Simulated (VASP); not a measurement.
# LaTe (Fm-3m) in VASP: a series of runs, part 2 of 2

VASP 6.6.1.

## 3. Relaxation of cell and atoms, PBEsol

This run uses another cell than the first one, of 32.64 Å³/atom.

INCAR

```
SYSTEM = LaTe
PREC = Accurate
ENCUT = 600
EDIFF = 1E-6
ISMEAR = -1
SIGMA = 0.15
LREAL = .FALSE.
LASPH = .TRUE.
NELM = 100
ALGO = Normal
ISIF = 3
LWAVE = .FALSE.
LCHARG = .FALSE.
GGA = PS
IBRION = 2
NSW = 80
EDIFFG = -0.001
```

KPOINTS

```
regular mesh
0
G
  12 12 12
  0 0 0
```

POSCAR

```
LaTe
1.0
    0.0000000000      3.1956700033      3.1956700033
    3.1956700033      0.0000000000      3.1956700033
    3.1956700033      3.1956700033      0.0000000000
La Te
1 1
Direct
    0.0000000000      0.0000000000      0.0000000000
    0.5000000000      0.5000000000      0.5000000000
```

Potentials or basis: VASP PAW PBE potentials, release 64 (La, Te).

The run is started by

```console
$ cat potpaw_PBE.64/La/POTCAR potpaw_PBE.64/Te/POTCAR > POTCAR
$ mpirun -np 1 vasp_std > vasp.out
```

OUTCAR:

```text
SYSTEM = LaTe
   PREC = Accurate
   ENCUT = 600
   EDIFF = 1E-6
   ISMEAR = -1
   LREAL = .FALSE.
   LASPH = .TRUE.
   NELM = 100
   ISIF = 3
   GGA = PS
   IBRION = 2
   NSW = 80
   EDIFFG = -0.001

 ion  position               nearest neighbor table
   1  0.000  0.000  0.000-   2 3.20   2 3.20   2 3.20   2 3.20   2 3.20   2 3.20
   2  0.500  0.500  0.500-   1 3.20   1 3.20   1 3.20   1 3.20   1 3.20   1 3.20

  LATTYP: Found a face centered cubic cell.
 ALAT       =     6.3913400066

  Lattice vectors:

 A1 = (   0.0000000000,   3.1956700033,   3.1956700033)
 A2 = (   3.1956700033,   0.0000000000,   3.1956700033)
 A3 = (   3.1956700033,   3.1956700033,   0.0000000000)

Analysis of symmetry for initial positions (statically):
=====================================================================
 Subroutine PRICEL returns:
 Original cell was already a primitive cell.

 Routine SETGRP: Setting up the symmetry group for a
 face centered cubic supercell.

 Subroutine GETGRP returns: Found 48 space group operations
 (whereof 48 operations were pure point group operations)
 out of a pool of 48 trial point group operations.

The static configuration has the point symmetry O_h .

Analysis of symmetry for dynamics (positions and initial velocities):
=====================================================================
 Subroutine PRICEL returns:
 Original cell was already a primitive cell.

 Routine SETGRP: Setting up the symmetry group for a
 face centered cubic supercell.

 Subroutine GETGRP returns: Found 48 space group operations
 (whereof 48 operations were pure point group operations)
 out of a pool of 48 trial point group operations.

The dynamic configuration has the point symmetry O_h .

 Subroutine INISYM returns: Found 48 space group operations
 (whereof 48 operations are pure point group operations),
 and found     1 'primitive' translations

----------------------------------------------------------------------------------------

                                     Primitive cell

  volume of cell :      65.2703

  direct lattice vectors                    reciprocal lattice vectors
     0.000000000  3.195670003  3.195670003    -0.156461712  0.156461712  0.156461712
     3.195670003  0.000000000  3.195670003     0.156461712 -0.156461712  0.156461712
     3.195670003  3.195670003  0.000000000     0.156461712  0.156461712 -0.156461712

  length of vectors
     4.519359860  4.519359860  4.519359860     0.270999635  0.270999635  0.270999635

  position of ions in fractional coordinates (direct lattice)
     0.000000000  0.000000000  0.000000000
     0.500000000  0.500000000  0.500000000

  ion indices of the primitive-cell ions
   primitive index   ion index
                 1           1
                 2           2

----------------------------------------------------------------------------------------

 KPOINTS: regular mesh

Automatic generation of k-mesh.
 Grid dimensions read from file:
 generate k-points for:   12   12   12

 Generating k-lattice:

  Cartesian coordinates                     Fractional coordinates (reciprocal lattice)
    -0.013038476  0.013038476  0.013038476     0.083333333  0.000000000  0.000000000
[... 65 lines left out ...]
   ISIF   =      3    stress and relaxation
   ISYM   =      2    0-nonsym 1-usesym 2-fastsym
   POTIM  = 0.5000    time-step for ionic-motion
   TEBEG  =    0.0;   TEEND  =   0.0 temperature during run
   PSTRESS=    0.0 pullay stress
   NELECT =      17.0000    total number of electrons
   NUPDOWN=      -1.0000    fix difference up-down
   EMIN   =  10.00;   EMAX   =-10.00  energy-range for DOS
   EFERMI =   0.00;   METHOD = LEGACY
   ISMEAR =    -1;   SIGMA  =   0.15  broadening in eV -4-tet -1-fermi 0-gaus
   EFERMI_NEDOS =   21; number of points for ismear=-14 and -15
   IALGO  =     38    algorithm
   IMIX   =      4    mixing-type and parameters
     AMIX     =   0.40;   BMIX     =  1.00
     AMIX_MAG =   1.60;   BMIX_MAG =  1.00
  volume/ion in A,a.u.               =      32.64       220.23
  Fermi-wavevector in a.u.,A,eV,Ry     =   1.045488  1.975687 14.871793  1.093046
  Thomas-Fermi vector in A             =   2.180286
   LORBIT       =      0    0 simple, 1 ext, 2 COOP (PROOUT), +10 PAW based schemes
   GGA     = PS    functional components
   LHFCALC =     F    Hartree Fock is set to
   AEXX    =    0.0000 exact exchange contribution
   IVDW    =     0    specifies the selected vdW correction
   LEPSILON=     F    determine dielectric tensor
   LRPA    =     F    only Hartree local field effects (RPA)
 conjugate gradient relaxation of ions
 non-spin polarized calculation
  energy-cutoff  :      600.00
  volume of cell :       65.27
 maximum number of plane-waves:      2200
   NGX = 17   NGY = 17   NGZ = 17

--------------------------------------- Ionic step        1  -------------------------------------------

 number of electron      16.9999999 magnetization

 Free energy of the ion-electron system (eV)
  ---------------------------------------------------
  ext. energy  EPLUGINS =         0.00000000
  ---------------------------------------------------
  free energy    TOTEN  =       -12.12274787 eV

  energy without entropy =      -12.02601583  energy(sigma->0) =      -12.07438185

------------------------ aborting loop because EDIFF is reached ----------------------------------------

  FORCE on cell =-STRESS in cart. coord.  units (eV):
  Direction    XX          YY          ZZ          XY          YZ          ZX
  --------------------------------------------------------------------------------------
  -------------------------------------------------------------------------------------
  Total        0.0413785      0.0413785      0.0413785      0.0000000     -0.0000000      0.0000000
  in kB        1.0157091      1.0157091      1.0157091      0.0000000     -0.0000000      0.0000000
  external PRESSURE =       1.0157091 kB  Pullay stress =       0.0000000 kB
[... 89 lines left out ...]
  FREE ENERGIE OF THE ION-ELECTRON SYSTEM (eV)
  ---------------------------------------------------
  free  energy   TOTEN  =       -12.1227820916 eV

  energy  without entropy=      -12.0258001812  energy(sigma->0) =      -12.07429114

[... ionic steps 4 to 10 ...]

--------------------------------------- Ionic step       11  -------------------------------------------

 number of electron      16.9999999 magnetization

------------------------ aborting loop because EDIFF is reached ----------------------------------------
[... 67 lines left out ...]
--------------------------------------- Ionic step       13  -------------------------------------------

 number of electron      16.9999999 magnetization

 Free energy of the ion-electron system (eV)
  ---------------------------------------------------
  ext. energy  EPLUGINS =         0.00000000
  ---------------------------------------------------
  free energy    TOTEN  =       -12.12278299 eV

  energy without entropy =      -12.02579323  energy(sigma->0) =      -12.07428811

 E-fermi :   8.3790     XC(G=0):  -9.7630

 val. band max:        8.3678616179   @ k =   0.0000   0.0000   0.0000
 cond. band min:       8.3881693174   @ k =  -0.0833   0.0833   0.0000
 fundamental gap:      0.0203076995
 Fermi energy:         8.3790171652

 k-point     1 :       0.0000    0.0000    0.0000
  band No.  band energies     occupation
      1     -24.9377      2.00000
      2      -8.6109      2.00000
      3      -8.6108      2.00000
      4      -8.6108      2.00000
      5      -3.9513      2.00000
      6       6.1329      2.00000
      7       6.1329      2.00000
      8       6.1329      2.00000
      9       8.3679      1.03717
     10       8.3679      1.03717
     11       8.3679      1.03717
     12       9.0626      0.02076
[... 331 lines left out ...]
 k-point    24 :      -0.4167    0.1667    0.0000
  band No.  band energies     occupation
      1     -24.9098      2.00000
      2      -9.0705      2.00000
      3      -8.7024      2.00000
      4      -8.6413      2.00000
      5      -2.9400      2.00000
      6       3.4477      2.00000
      7       4.5902      2.00000
      8       4.6716      2.00000
      9       9.1582      0.01103
     10       9.5105      0.00106
     11       9.6400      0.00045
     12       9.8966      0.00008

 [... further k-points ...]

------------------------ aborting loop because EDIFF is reached ----------------------------------------

  FORCE on cell =-STRESS in cart. coord.  units (eV):
  Direction    XX          YY          ZZ          XY          YZ          ZX
  --------------------------------------------------------------------------------------
  -------------------------------------------------------------------------------------
  Total       -0.0015186     -0.0015186     -0.0015186      0.0000000      0.0000000     -0.0000000
  in kB       -0.0372110     -0.0372110     -0.0372110      0.0000000      0.0000000     -0.0000000
  external PRESSURE =      -0.0372110 kB  Pullay stress =       0.0000000 kB
[... 17 lines left out ...]
  FREE ENERGIE OF THE ION-ELECTRON SYSTEM (eV)
  ---------------------------------------------------
  free  energy   TOTEN  =       -12.1227829943 eV

  energy  without entropy=      -12.0257932257  energy(sigma->0) =      -12.07428811

 reached required accuracy - stopping structural energy minimisation
```

OSZICAR:

```text
N       E                     dE             d eps       ncg     rms          rms(c)
DAV:   1     0.155653133981E+03    0.15565E+03   -0.63644E+03  1728   0.185E+03
DAV:   2     0.104309963399E+01   -0.15461E+03   -0.15141E+03  2600   0.254E+02
DAV:   3    -0.107370731022E+02   -0.11780E+02   -0.11531E+02  2304   0.113E+02
[... 64 lines left out ...]
DAV:   2    -0.121227829399E+02   -0.24280E-07   -0.73259E-08  1152   0.568E-03
  12 F= -.12122783E+02 E0= -.12074288E+02  d E =0.279728E-06
       N       E                     dE             d eps       ncg     rms          rms(c)
DAV:   1    -0.121227829862E+02   -0.70517E-07   -0.10771E-07  1140   0.578E-03    0.377E-04
DAV:   2    -0.121227829943E+02   -0.81732E-08   -0.38663E-08  1100   0.435E-03
  13 F= -.12122783E+02 E0= -.12074288E+02  d E =0.225318E-06
```

Wall time 5.7 min (1 thread of AMD EPYC 7R43 (Zen 3), shared host); peak memory 0.24 GiB.

What came out:

| Property | Result |
| --- | --- |
| Free energy | -12.1228 eV |
| Relaxed volume | 32.69 Å³/atom |
| Relaxed cell | a = 4.522 Å, b = 4.522 Å, c = 4.522 Å, α = 60.00°, β = 60.00°, γ = 60.00° |
| Space group after relaxing (to 0.1 Å) | Fm-3m (No. 225) |
| Energy gained by relaxing | 0.0 meV/atom |
| Ionic steps | 13 |
| Pressure after relaxing | 0.0 GPa |
| Band gap on the k mesh | zero (an odd number of electrons rules out a gap without spin polarisation) |

Final structure:
```xyz
2
Lattice="0.0000 3.1975 3.1975 3.1975 0.0000 3.1975 3.1975 3.1975 0.0000" Properties=species:S:1:pos:R:3 pbc="T T T"
La    0.0000    0.0000    0.0000
Te    3.1975    3.1975    3.1975
```

Caveat: the highest band is partly filled, so the run has too few bands; the PAW data sets were made with another functional, which shifts forces and pressure a little; spin-orbit coupling is left out, which moves the levels of the heavy elements; an odd number of electrons without spin polarisation forces a metal; a magnetic or distorted state may lie lower.

The gap in the log of VASP goes by the Fermi energy; the results here count the filled bands.